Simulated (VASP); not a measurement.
**RbCrSe2: equation of state with PBE**

Crystal: RbCrSe2.

```
CELL_PARAMETERS angstrom
1.92733 1.11275 7.74430
-1.92733 1.11275 7.74430
0.00000 -2.22549 7.74430
ATOMIC_POSITIONS crystal
Rb 0.83408 0.83408 0.83408
Se 0.39256 0.39256 0.39256
Se 0.61141 0.61141 0.61141
Cr 0.00225 0.00225 0.00225
```

The cell comes from a database or a generator and needn't be the stable form of this composition.

```yaml
Program: VASP 6.6.1
Task: equation of state
Functional: PBE
Potentials_or_basis: VASP PAW PBE potentials, release 64 (Rb_sv, Se, Cr_pv)
Cutoff: 520 eV
k_mesh: 8 × 8 × 8
Occupations: fermi-dirac, width 0.05 eV
Spin: collinear spin, ferromagnetic start
Starting_moments: "[0.0, 0.0, 0.0, 3.0] μB"
Further_INCAR_settings: ALGO = Normal; EDIFF = 1e-07; NBANDS = 28
```

```json
{
 "Equilibrium volume": "25.16 Å³/atom",
 "Bulk modulus at fixed shape and positions": "51 GPa",
 "Pressure derivative of the bulk modulus": "4.6"
}
```

Energy against volume, from the lowest point:
| volume (Å³/atom) | energy (meV/atom) |
| --- | --- |
| 23.418 | 21.43 |
| 23.916 | 10.32 |
| 24.415 | 3.32 |
| 24.913 | 0.01 |
| 25.411 | 0.00 |
| 25.910 | 2.94 |
| 26.408 | 8.52 |

All runs of the series together: 72 min on 1 thread of Intel(R) Xeon(R) 6975P-C (Granite Rapids), with other jobs on the host.

Caveat: the cell was scaled at fixed shape and fractional positions, which overstates the stiffness of a crystal with free parameters, most of all of layers and chains.
